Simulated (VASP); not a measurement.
# TaC: electronic free energy of the static lattice less the lowest against volume, fitted and tested on a withheld row

The database entry behind the starting cell differs from later determinations by our own check (0.1 to 0.3 % short, probably kX units), so it need not match the best structure at ambient conditions.

System: TaC, 1 Ta and 1 C in the cell, space group Fm-3m. From the study “TaC: structure and properties in VASP”.

Method: PBE with D3(BJ); plane waves and PAW (Ta_pv, C) (VASP 6.6.1). Settings shared by all rows: PAW datasets (Ta_pv, C), PAW release PBE 64, 9×9×9 k-mesh, ENCUT 520 eV, ISMEAR 0, SIGMA 0.05 eV. Spin-orbit coupling is left out, and with elements this heavy it would split and shift bands near the Fermi level. The k-sampling is coarse for a metal, so the Fermi level, pressures and the shape of the cell carry errors. With an odd electron count and no spin the cell is a metal by construction. Modes at Γ alone can't show that the crystal is stable at other wave vectors. No search among competing phases was made, and a listed structure need not be the one stable at ambient conditions. All values are for a static lattice at zero temperature.

Each row is one run; the cell is scaled evenly and the fractional positions agree within 0.0002.

Results; the value marked ? is withheld:

| volume (Å³/atom) | electronic free energy of the static lattice less the lowest (meV/atom) |
| --- | --- |
| 10.345 | 47.24 |
| 10.565 | 20.34 |
| 10.785 | ? |
| 11.005 | 0.00 |
| 11.226 | 4.41 |
| 11.446 | 17.22 |
| 11.666 | 37.66 |

Q: What electronic free energy of the static lattice less the lowest should the row at volume = 10.785 Å³/atom hold? Fit a suitable law to the other rows.

**Law.** Energy against volume follows the Birch–Murnaghan form, which is a polynomial in the Eulerian strain: third order, a cubic in t = (V/11.005)^(−2/3) − 1. In symbols, E = c0 + c1 t + c2 t² + c3 t³, with electronic free energy of the static lattice less the lowest in meV/atom.

**Fit.** Least squares on 6 rows gives c0 = -0.0032199, c1 = 11.0107, c2 = 26283.8 and c3 = 2787.62.

| volume (Å³/atom) | t | computed | fit | computed − fit |
| --- | --- | --- | --- | --- |
| 10.345 | 0.042093 | 47.24 | 47.238 | 0.002 |
| 10.565 | 0.027575 | 20.34 | 20.345 | -0.005 |
| 11.005 | 0 | 0.00 | -0.003 | 0.003 |
| 11.226 | -0.013168 | 4.41 | 4.403 | 0.007 |
| 11.446 | -0.025854 | 17.22 | 17.232 | -0.012 |
| 11.666 | -0.03814 | 37.66 | 37.655 | 0.005 |

The slope vanishes at t = -2.09e-4, so the minimum lies at V = 11.005 × (1 + t)^(−3/2) = 11.01 Å³/atom. There B = V d²E/dV² = (4/9)(1 + t)² (d²E/dt²) / V = 340 GPa.

**Prediction.** At volume = 10.785 Å³/atom, t = 0.013553, so the law predicts 4.981 meV/atom. The computed value is 4.97 meV/atom, 0.011 below the prediction. The row lies between fitted rows, so this is an interpolation. The miss is 1.7 times the rms residual of the fit, 0.007.

Wall times of the underlying runs (VASP, SCF, PBE+D3(BJ), TaC, 2 atoms, k-mesh 9×9×9, cutoff 520 eV): 3 runs, 4 s each, on 2 MPI ranks of AMD EPYC 9R14 (Zen 4), shared host.

[Hosts, paths, dates, database ids (printed as entryN), source tags and the programs' standing remarks are cut or masked in the printed files.]

[A measured line is paired with the nearest computed mode of its activity, which favours agreement.]

[In band tables of VASP the shares of atoms and orbitals are scaled to a sum of 1 inside the atoms' spheres.]
